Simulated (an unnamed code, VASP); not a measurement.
## Al2O3 (amorphous Al2O3): VASP beside the unnamed code

Aim: how closely do two programs agree when they are given the same cell, functional and k mesh? Of the first pair: The structure shown is the start of the unnamed-code relaxation below; VASP solves that cell, so the two are compared at the walk's first step.

Main program and level: unnamed code; plane waves, with VASP 6.6.1 beside it; PBE.

### Step 1. The starting structure

The cell holds 155 atoms: 62 Al and 93 O. Its edges and angles: a = 12.259 Å, b = 12.259 Å, c = 12.259 Å, α = 90.0°, β = 90.0°, γ = 90.0°. As first built, before any earlier steps moved the atoms or strained the cell (in the runner's words): 155 atoms (62 Al, 93 O) placed at random at 2.85 g/cm^3, melted at 5000 K for 10 ps at fixed volume with the Morse and Coulomb pair potential with partial charges (Pedone, Malavasi, Menziani, Cormack and Segre, J. Phys. Chem. B 110, 11780 (2006)). Quenched from 5000 K to 300 K at 20 K/ps and fixed volume, held 5 ps, then minimised at fixed cell.

### Step 2. The unnamed code: relaxation, PBE

The unnamed code runs on its PAW soft_1 files.

The two programs are compared at the cell with which this relaxation starts, whose forces are those of its first step.

Input file input.yaml:

```yaml
crystal:
  lattice:
    - [12.2588, 0.0, 0.0]
    - [0.0, 12.2588, 0.0]
    - [0.0, 0.0, 12.2588]
  atoms:
    - { symbol: Al, position: [0.92778, 0.01368, 0.37643] }
    - { symbol: Al, position: [0.37866, 0.78293, 0.8894] }
    - { symbol: Al, position: [0.06278, 0.54028, 0.23068] }
    - { symbol: Al, position: [0.86786, 0.35276, 0.66743] }
    - { symbol: Al, position: [0.23905, 0.62078, 0.01026] }
    - { symbol: Al, position: [0.07149, 0.34572, 0.39298] }
    - { symbol: Al, position: [0.94844, 0.22058, 0.20062] }
    - { symbol: Al, position: [0.89102, 0.84704, 0.56398] }
    - { symbol: Al, position: [0.71564, 0.58732, 0.98176] }
    - { symbol: Al, position: [0.85058, 0.58718, 0.78402] }
    - { symbol: Al, position: [0.51693, 0.06645, 0.70919] }
    - { symbol: Al, position: [0.97691, 0.56899, 0.00304] }
    - { symbol: Al, position: [0.81574, 0.58645, 0.22241] }
    - { symbol: Al, position: [0.08049, 0.25103, 0.64914] }
    - { symbol: Al, position: [0.37701, 0.55956, 0.3697] }
    - { symbol: Al, position: [0.14256, 0.09391, 0.22043] }
    - { symbol: Al, position: [0.06348, 0.45483, 0.80622] }
    - { symbol: Al, position: [0.31862, 0.21407, 0.65209] }
    - { symbol: Al, position: [0.90144, 0.09206, 0.93624] }
    - { symbol: Al, position: [0.29039, 0.99693, 0.56268] }
    - { symbol: Al, position: [0.63383, 0.42351, 0.179] }
    - { symbol: Al, position: [0.85072, 0.50623, 0.47337] }
    - { symbol: Al, position: [0.80038, 0.02005, 0.17846] }
    - { symbol: Al, position: [0.52832, 0.32808, 0.65316] }
    - { symbol: Al, position: [0.4328, 0.76413, 0.12814] }
    - { symbol: Al, position: [0.69193, 0.20044, 0.23972] }
    - { symbol: Al, position: [0.12356, 0.84915, 0.68927] }
    - { symbol: Al, position: [0.53945, 0.98048, 0.18224] }
    - { symbol: Al, position: [0.25446, 0.36619, 0.21738] }
    - { symbol: Al, position: [0.25318, 0.61356, 0.76401] }
[... 119 atom lines left out ...]
    - { symbol: O, position: [0.2099, 0.04731, 0.10245] }
    - { symbol: O, position: [0.43081, 0.80426, 0.76456] }
    - { symbol: O, position: [0.42163, 0.35678, 0.89616] }
    - { symbol: O, position: [0.87651, 0.04291, 0.06492] }
    - { symbol: O, position: [0.82592, 0.96066, 0.62988] }
    - { symbol: O, position: [0.65999, 0.08093, 0.75517] }
kpoints:
  mp_grid: { grid: [1, 1, 1] }
hamiltonian:
  xc: pbe
  pseudopotentials: { kind: paw, paw: { folder: soft_1 } }
scf:
  occupations: { method: fixed }
output:
  forces: true
relax:
  f_tol: 0.05
  max_steps: 120
```

Started as:

```console
$ dft run input.yaml --threads 4 --pin off --max-ram 8192MiB --backend cpu --events-out ev --progress --plain --runs-dir out
```

Numbers of over 12 decimals in the logs are rounded to 6 here.

Log:

```text
Engine: dft, aarch64-unknown-linux-gnu
Pseudopotentials: kind: paw
Pseudopotential: Al, paw, valence charge 3, recommended cutoff 420 eV (normal), soft_1/Al.paw
Pseudopotential: O, paw, valence charge 6, recommended cutoff 420 eV (normal), soft_1/O.paw
Functional definition: PBE
  parameter kappa = 0.804
  parameter beta = 0.066725
  exchange = pbe_x(kappa = kappa, mu = beta*pi^2/3)
  correlation = pbe_c(beta = beta)
Crystal: 155 atoms, lattice volume = 1842.230 Å³
Basis set: ecut = 420 eV, 36041 PW (Γ), exchange–correlation on 180×180×180 points (8 copies of the dense FFT grid, shifted against one another)
Bands: 527, of which v1, the nominal top of the filled ones, is band 372 counted from 1 (371 counted from 0)
Symmetry: 1 space group operations
Space group: P1 (ITA 1), of the structure as read, at distance tolerance 1.2e-4 Å
k-points: 1
Non-local potential: Al, projectors of the file, l = 0: 2, l = 1: 2, l = 2: 1
Non-local potential: O, projectors of the file, l = 0: 2, l = 1: 2, l = 2: 1
PAW form: soft (Blöchl's): semilocal exchange-correlation on the pseudo side does not see the compensation charge
PAW one-centre angular grid: Al, 110 points (default); XC on 64 Gauss nodes
PAW one-centre angular grid: O, 110 points (default); XC on 64 Gauss nodes
Initial density: superposition of atomic densities (chi_scale 0.1, normalization cell, long waves kept (reshape's long-wave potential 0.06 eV rms))
Initial wavefunctions: pseudopotential atomic-orbital guess
Functional: x = pbe(κ = 0.804, μ = 0.219515), c = pbe(β = 0.066725)
SCF iter   1: F=—  HF=-86392.297570 eV  |F-HF|=—  |Δ(HF+E_count)|=         —  Δρ=1.29e-1  dr2=3.13e2  ethr=3.10e-3  ⟨swp⟩=5.0  Hψ=1582  notcnv=0  defer=149
preconditioner: auto → Resta (q_TF=auto, 2.346 Å⁻¹)  ε∞=2.9  [insulator: Δε(μ)=5.533 eV  Ē_g=16.909 eV  n_scr=388 (ndim 8)  ℏωp=23.6 eV  f_vac=0.038  ε∞_Penn≈2.9]
SCF iter   2: F=—  HF=-86309.034026 eV  |F-HF|=—  |Δ(HF+E_count)|=    8.33e1  Δρ=4.62e-2  dr2=1.94e1  ethr=3.10e-3  ⟨swp⟩=4.0  Hψ=1198  notcnv=0  defer=150
SCF iter   3: F=—  HF=-86306.149760 eV  |F-HF|=—  |Δ(HF+E_count)|=    2.88e0  Δρ=2.26e-2  dr2=6.66e0  ethr=2.61e-3  ⟨swp⟩=2.0  Hψ=500  notcnv=0  defer=112
automatic band count: iteration 3 solves 488 bands in place of 527: the levels show a gap, and the empty bands left out lie too high to hold charge; the band table lists the bands solved (type scf.n_extra_bands for more)
SCF iter   4: F=—  HF=-86305.972713 eV  |F-HF|=—  |Δ(HF+E_count)|=   1.77e-1  Δρ=5.29e-3  dr2=3.97e-1  ethr=8.95e-4  ⟨swp⟩=4.0  Hψ=752  notcnv=0  defer=113
SCF iter   5: F=—  HF=-86305.943989 eV  |F-HF|=—  |Δ(HF+E_count)|=   2.87e-2  Δρ=1.86e-3  dr2=5.56e-2  ethr=5.34e-5  ⟨swp⟩=2.0  Hψ=789  notcnv=0  defer=114
SCF iter   6: F=—  HF=-86305.994439 eV  |F-HF|=—  |Δ(HF+E_count)|=   5.04e-2  Δρ=7.92e-4  dr2=9.99e-3  ethr=7.47e-6  ⟨swp⟩=4.0  Hψ=688  notcnv=0  defer=114
SCF iter   7: F=—  HF=-86305.997052 eV  |F-HF|=—  |Δ(HF+E_count)|=   2.61e-3  Δρ=3.81e-4  dr2=2.32e-3  ethr=1.34e-6  ⟨swp⟩=2.0  Hψ=746  notcnv=0  defer=114
SCF iter   8: F=—  HF=-86305.997220 eV  |F-HF|=—  |Δ(HF+E_count)|=   1.69e-4  Δρ=1.15e-4  dr2=2.32e-4  ethr=3.12e-7  ⟨swp⟩=2.0  Hψ=745  notcnv=0  defer=114
SCF iter   9: F=-86305.997238 eV  HF=-86305.997266 eV  |F-HF|=2.82e-5  |Δ(HF+E_count)|=   4.58e-5  Δρ=5.22e-5  dr2=4.24e-5  ethr=8.40e-9  ⟨swp⟩=3.0  Hψ=1671  notcnv=0
SCF 1 converged in 9 iterations: F = -86305.997238 eV  dr2 = 4.24e-5
  greatest PAW one-centre occupation: 0.864 electrons in one spin orbital (limit 2), on the O atom at site 119 (counted from 0), in its partial waves of l = 0
relax step   1: F+E_penalty+E_count = -86305.99723772 eV  Δ(F+E_penalty+E_count) = +0.000e0 eV  max|allowed force component| = 1.340e0 eV/Å  Δτ_max = 0.0000 Å  (9 SCF iters, dr2 threshold 6.25e-5 eV, accepted)
Initial density: handed on by an earlier stage of this run
Initial wavefunctions: those handed on with the density
iter 1 solved again at ethr=5.52e-5 eV; its pass at ethr=3.10e-3 eV (dr2=4.11e-1 eV) is discarded
SCF iter   1: F=—  HF=-86307.458668 eV  |F-HF|=—  |Δ(HF+E_count)|=         —  Δρ=4.61e-3  dr2=4.32e-1  ethr=5.52e-5  ⟨swp⟩=2.0  Hψ=1242  notcnv=0  defer=114
automatic band count: iteration 1 solves 488 bands in place of 527: the levels show a gap, and the empty bands left out lie too high to hold charge; the band table lists the bands solved (type scf.n_extra_bands for more)
preconditioner: auto → Resta (q_TF=auto, 2.346 Å⁻¹)  ε∞=3.5  [insulator: Δε(μ)=3.137 eV  Ē_g=14.834 eV  n_scr=388 (ndim 8)  ℏωp=23.6 eV  f_vac=0.081  ε∞_Penn≈3.5]
SCF iter   2: F=—  HF=-86307.347801 eV  |F-HF|=—  |Δ(HF+E_count)|=   1.11e-1  Δρ=2.27e-3  dr2=1.08e-1  ethr=5.52e-5  ⟨swp⟩=3.0  Hψ=678  notcnv=0  defer=114
SCF iter   3: F=—  HF=-86307.321244 eV  |F-HF|=—  |Δ(HF+E_count)|=   2.66e-2  Δρ=9.06e-4  dr2=1.17e-2  ethr=1.45e-5  ⟨swp⟩=3.0  Hψ=679  notcnv=0  defer=114
[...]
- { symbol: Al, position: [0.546227, 0.233642, 0.421782] }
    - { symbol: Al, position: [0.250778, 0.205983, 0.423562] }
    - { symbol: Al, position: [0.128194, 0.094562, 0.800470] }
    - { symbol: Al, position: [0.113773, 0.838915, 0.469345] }
    - { symbol: Al, position: [0.168878, 0.157379, 0.00657601] }
    - { symbol: Al, position: [0.052299, 0.353363, 0.042130] }
    - { symbol: Al, position: [0.274797, 0.476956, 0.597302] }
    - { symbol: Al, position: [0.325718, 0.962142, 0.075438] }
    - { symbol: Al, position: [0.313993, 0.961007, 0.329720] }
    - { symbol: Al, position: [0.216002, 0.733038, 0.271252] }
    - { symbol: Al, position: [0.059297, 0.649591, 0.640309] }
    - { symbol: Al, position: [0.530416, 0.973938, 0.477287] }
    - { symbol: Al, position: [0.489376, 0.588379, 0.619403] }
    - { symbol: Al, position: [0.720259, 0.674678, 0.560513] }
    - { symbol: O, position: [0.548577, 0.938527, 0.621798] }
    - { symbol: O, position: [0.353723, 0.582766, 0.665372] }
    - { symbol: O, position: [0.727713, 0.544361, 0.494473] }
    - { symbol: O, position: [0.333839, 0.882996, 0.201295] }
    - { symbol: O, position: [0.874650, 0.360627, 0.501185] }
    - { symbol: O, position: [0.189182, 0.857750, 0.345483] }
    - { symbol: O, position: [0.482687, 0.552713, 0.472709] }
    - { symbol: O, position: [0.562151, 0.349916, 0.512255] }
    - { symbol: O, position: [0.701794, 0.248911, 0.383870] }
    - { symbol: O, position: [0.196791, 0.215445, 0.731327] }
    - { symbol: O, position: [0.018328, 0.448884, 0.932848] }
    - { symbol: O, position: [0.551907, 0.111154, 0.491864] }
    - { symbol: O, position: [0.536500, 0.831336, 0.190687] }
    - { symbol: O, position: [0.606607, 0.902554, 0.380104] }
    - { symbol: O, position: [0.862546, -0.0025172, 0.842777] }
    - { symbol: O, position: [0.619950, 0.471546, 0.302245] }
    - { symbol: O, position: [0.185947, 0.294059, 0.321437] }
    - { symbol: O, position: [0.822782, 0.928600, 0.287150] }
    - { symbol: O, position: [0.890731, 0.106803, 0.468864] }
    - { symbol: O, position: [0.116040, 0.263772, 0.506046] }
    - { symbol: O, position: [0.346094, 0.474331, 0.257914] }
    - { symbol: O, position: [0.049242, 0.463990, 0.377702] }
    - { symbol: O, position: [0.277781, 0.134773, 0.546508] }
    - { symbol: O, position: [0.428893, 0.049849, 0.281162] }
[...]
- { symbol: O, position: [0.321025, 0.662372, 0.904433] }
    - { symbol: O, position: [0.105880, 0.655426, -0.010003] }
    - { symbol: O, position: [0.211131, 0.046081, 0.104511] }
    - { symbol: O, position: [0.432223, 0.789736, 0.761013] }
    - { symbol: O, position: [0.417815, 0.359110, 0.895199] }
    - { symbol: O, position: [0.881653, 0.074193, 0.077401] }
    - { symbol: O, position: [0.828155, 0.954863, 0.633309] }
    - { symbol: O, position: [0.660739, 0.075755, 0.750125] }
```

It took 5.5 min on 4 threads of Arm Neoverse V1, shared host; peak memory 2.5 GiB.

### Step 3. VASP: single point, PBE, start cell, pair 1

The same cell, functional and mesh now go to VASP, with its own data sets.

Lines of VASP's logs that name or quote its potential files are left out.

Input file INCAR:

```
SYSTEM = Al2O3
PREC = Accurate
ENCUT = 520
EDIFF = 1E-06
NELM = 120
ISMEAR = 0
SIGMA = 0.01
LREAL = Auto
ALGO = Normal
GGA = PE
NBANDS = 480
LORBIT = 11
LWAVE = .FALSE.
LCHARG = .FALSE.
ISIF = 2
LASPH = .TRUE.
GGA_COMPAT = .FALSE.
EFERMI = MIDGAP
```

Input file POSCAR:

```
Al2O3
1.0
   12.2588000000      0.0000000000      0.0000000000
    0.0000000000     12.2588000000      0.0000000000
    0.0000000000      0.0000000000     12.2588000000
Al O
62 93
Direct
    0.9277824909      0.0136799687      0.3764316246
    0.3786585963      0.7829314452      0.8894018990
    0.0627793911      0.5402812673      0.2306832643
    0.8678581917      0.3527588345      0.6674307436
    0.2390527621      0.6207785428      0.0102620159
    0.0714915000      0.3457189937      0.3929830000
    0.9484370411      0.2205762391      0.2006232258
    0.8910170653      0.8470404934      0.5639785297
    0.7156410089      0.5873168663      0.9817600418
    0.8505808073      0.5871781904      0.7840163801
    0.5169266160      0.0664502235      0.7091885013
    0.9769063856      0.5689871766      0.0030427122
    0.8157405293      0.5864521813      0.2224116553
    0.0804891180      0.2510278331      0.6491418410
    0.3770108004      0.5595572160      0.3697017653
    0.1425588149      0.0939080497      0.2204294058
    0.0634809280      0.4548324469      0.8062208373
    0.3186200933      0.2140666297      0.6520866643
    0.9014422293      0.0920563187      0.9362417202
    0.2903873136      0.9969328156      0.5626815023
    0.6338303912      0.4235080106      0.1789979443
    0.8507194831      0.5062322576      0.4733660717
    0.8003801351      0.0200509022      0.1784595556
    0.5283225112      0.3280826835      0.6531634418
    0.4327992952      0.7641286260      0.1281365223
    0.6919274317      0.2004437628      0.2397216693
    0.1235602180      0.8491532613      0.6892681176
    0.5394492120      0.9804793291      0.1822364342
    0.2544621007      0.3661859236      0.2173785362
    0.2531813881      0.6135592391      0.7640062649
[... 119 atom lines left out ...]
    0.2098981956      0.0473129507      0.1024488531
    0.4308088883      0.8042630600      0.7645609684
    0.4216318074      0.3567804353      0.8961562306
    0.8765131987      0.0429079518      0.0649166313
    0.8259209711      0.9606568343      0.6298822071
    0.6599911900      0.0809296179      0.7551717950
```

Input file KPOINTS:

```
Automatic mesh
0
Gamma
1 1 1
0 0 0
```

Potentials, in the order of the species: Al and O (PBE family, release 64).

Started as:

```console
$ export OMP_NUM_THREADS=3
$ mpirun -np 1 vasp_gam
```

Log:

```text
[banner, memory and clock lines left out]
running    1 mpi-ranks, on    1 nodes
[...]
Offloading initialized ...    1 GPUs detected
[...]
LDA part: xc-table for (Slater+PW92), standard interpolation
 POSCAR, INCAR and KPOINTS ok, starting setup
[...]
entering main loop
       N       E                     dE             d eps       ncg     rms          rms(c)
DAV:   1     0.638511604761E+04    0.63851E+04   -0.43243E+05   976   0.151E+03
DAV:   2    -0.721009915609E+03   -0.71061E+04   -0.68657E+04  1176   0.361E+02
DAV:   3    -0.129772135082E+04   -0.57671E+03   -0.57261E+03  1136   0.109E+02
DAV:   4    -0.130919271772E+04   -0.11471E+02   -0.11425E+02  1136   0.168E+01
[...]
DAV:  17    -0.113580002289E+04    0.44294E-05   -0.13073E-04  1144   0.217E-02    0.165E-02
DAV:  18    -0.113580002007E+04    0.28214E-05   -0.17251E-05  1064   0.813E-03    0.827E-03
DAV:  19    -0.113580002057E+04   -0.49927E-06   -0.61707E-06  1072   0.592E-03
   1 F= -.11358000E+04 E0= -.11358000E+04  d E =0.000000E+00
```

From OUTCAR (step 3):

```text
  FREE ENERGIE OF THE ION-ELECTRON SYSTEM (eV)
  ---------------------------------------------------
  free  energy   TOTEN  =     -1135.8000205697 eV

  energy  without entropy=    -1135.8000205697  energy(sigma->0) =    -1135.80002057
```

The run ends at a pressure of 3.40 GPa, with forces up to 1.6 eV/Å.

### Step 4. Differences

Known differences besides the potentials themselves: fixed occupations in the unnamed code, narrow Gaussian smearing in VASP; the cutoff is 420 eV in the unnamed code and 520 eV in VASP (PREC = Accurate, projectors in real space). Total energies have different zeros and are not compared.

Forces on 10 of the 155 atoms, those with the largest forces and the largest differences (eV/Å; atoms numbered as in POSCAR):

```tsv
atom	unnamed code x, y, z	VASP x, y, z
Al9	-0.238, -0.292, 0.114	-0.215, -0.278, 0.138
Al42	0.340, -0.216, 0.279	0.334, -0.226, 0.252
Al45	-0.871, 0.254, -0.091	-0.856, 0.232, -0.097
O71	-1.340, 0.017, -0.502	-1.355, 0.015, -0.504
O72	0.306, -0.259, 1.072	0.321, -0.271, 1.081
O84	-0.789, -0.033, -0.748	-0.791, -0.032, -0.760
O118	0.134, 1.194, 0.147	0.130, 1.205, 0.147
O127	1.045, -1.104, 0.397	1.051, -1.124, 0.404
O138	-0.540, 0.148, -1.117	-0.547, 0.142, -1.133
O146	1.075, 0.267, -0.129	1.096, 0.275, -0.122
```

The forces differ by 8.3 meV/Å r.m.s., which is 2.2 % of the r.m.s. force of 0.375 eV/Å (both taken over all components).

### Step 5. The unnamed code: relaxation, PBE

This run makes the geometry at which the two programs are then compared.

The structure compared here is the end of the unnamed-code relaxation.

This is the run of step 2 again, met here at its other cell.

### Step 6. VASP: single point, PBE, relaxed atoms in a fixed cell, pair 2

The same cell, functional and mesh now go to VASP, with its own data sets.

INCAR is that of step 3.

Input file POSCAR:

```
Al2O3
1.0
   12.2588000000      0.0000000000      0.0000000000
    0.0000000000     12.2588000000      0.0000000000
    0.0000000000      0.0000000000     12.2588000000
Al O
62 93
Direct
    0.9286900000      0.9981600000      0.3697800000
    0.4026000000      0.7804500000      0.8988000000
    0.0217100000      0.5293100000      0.2425500000
    0.8723100000      0.3506200000      0.6495600000
    0.2377100000      0.6286000000      0.0196700000
    0.0627000000      0.3249300000      0.3871100000
    0.9403800000      0.1905700000      0.1796300000
    0.8842400000      0.8271300000      0.5778300000
    0.7329000000      0.6015800000      0.9686700000
    0.8419200000      0.5995500000      0.7705300000
    0.5122300000      0.0599700000      0.7122500000
    0.9877500000      0.5834500000      0.9888700000
    0.8112200000      0.6067500000      0.2052900000
    0.0858300000      0.2406300000      0.6435100000
    0.3664000000      0.5590700000      0.3784700000
    0.1399800000      0.0978100000      0.2215500000
    0.0710700000      0.4653000000      0.7827600000
    0.3249700000      0.2140700000      0.6607700000
    0.9016300000      0.0954900000      0.9348000000
    0.2999800000      0.9937700000      0.5694500000
    0.6399600000      0.4295000000      0.1710000000
    0.8750900000      0.5053700000      0.4545500000
    0.7891800000      0.0232800000      0.1767400000
    0.5158200000      0.3365600000      0.6538400000
    0.4093100000      0.7505700000      0.1989400000
    0.6783200000      0.2015900000      0.2431800000
    0.1335500000      0.8495800000      0.7020100000
    0.5283300000      0.9787000000      0.2016100000
    0.2417300000      0.3700200000      0.2108900000
    0.2648000000      0.6153000000      0.7781400000
[... 119 atom lines left out ...]
    0.2111300000      0.0460800000      0.1045100000
    0.4322200000      0.7897400000      0.7610100000
    0.4178100000      0.3591100000      0.8952000000
    0.8816500000      0.0741900000      0.0774000000
    0.8281600000      0.9548600000      0.6333100000
    0.6607400000      0.0757500000      0.7501200000
```

KPOINTS is that of step 3.

Log:

```text
[... set-up lines as in an earlier step ...]
 entering main loop
       N       E                     dE             d eps       ncg     rms          rms(c)
DAV:   1     0.639724846760E+04    0.63972E+04   -0.43106E+05   976   0.151E+03
DAV:   2    -0.711988863330E+03   -0.71092E+04   -0.68647E+04  1192   0.360E+02
DAV:   3    -0.129417891233E+04   -0.58219E+03   -0.57803E+03  1128   0.109E+02
DAV:   4    -0.130585075408E+04   -0.11672E+02   -0.11621E+02  1152   0.168E+01
[...]
DAV:  18    -0.113950269563E+04   -0.54140E-06   -0.23887E-05  1104   0.835E-03    0.123E-02
DAV:  19    -0.113950269393E+04    0.16963E-05   -0.90847E-06  1048   0.637E-03    0.706E-03
DAV:  20    -0.113950269411E+04   -0.17385E-06   -0.52116E-06  1088   0.430E-03
   1 F= -.11395027E+04 E0= -.11395027E+04  d E =0.000000E+00
```

From OUTCAR (step 6):

```text
  FREE ENERGIE OF THE ION-ELECTRON SYSTEM (eV)
  ---------------------------------------------------
  free  energy   TOTEN  =     -1139.5026941052 eV

  energy  without entropy=    -1139.5026941052  energy(sigma->0) =    -1139.50269411

[... 1 further part left out ...]
```

The run ends at a pressure of -0.92 GPa, with forces up to 0.037 eV/Å.

### Step 7. Differences

The two programs side by side:

```tsv
quantity	unnamed code	VASP	difference
gap on the k mesh (eV)	3.125	3.113	+0.013
```

The largest component of a force difference here is 43 meV/Å. A gap on the mesh is an upper bound, since the band edges may lie between its points.

### Step 8. What came out

| Quantity | Value |
| --- | --- |
| r.m.s. force difference (single point, PBE, start cell, pair 1) | 2.2 % of the r.m.s. force |
| difference in gap on the k mesh (single point, PBE, relaxed atoms in a fixed cell, pair 2) | 0.013 eV |
| r.m.s. force difference (single point, PBE, relaxed atoms in a fixed cell, pair 2) | 8.3 meV/Å |

**Reading.** The r.m.s. force difference is 2.2 % of the r.m.s. force (single point, PBE, start cell, pair 1), within the 3 % picked in this series as the mark of a large difference. How closely two codes agree says nothing of how well the functional describes the real material.

[Lines on the potential files, build, host, timing and source positions are cut from VASP's logs without a mark.]

[Logs are printed without paths, hosts, clocks, repeated set-up lines and the standing remarks that a program may print on its own settings, such as how far it seeks lower states.]

[Hosts, paths, dates, database ids (printed as entryN), source tags and the programs' standing remarks are cut or masked in the printed files.]

[VASP runs that did not converge can be left out without a line of their own.]
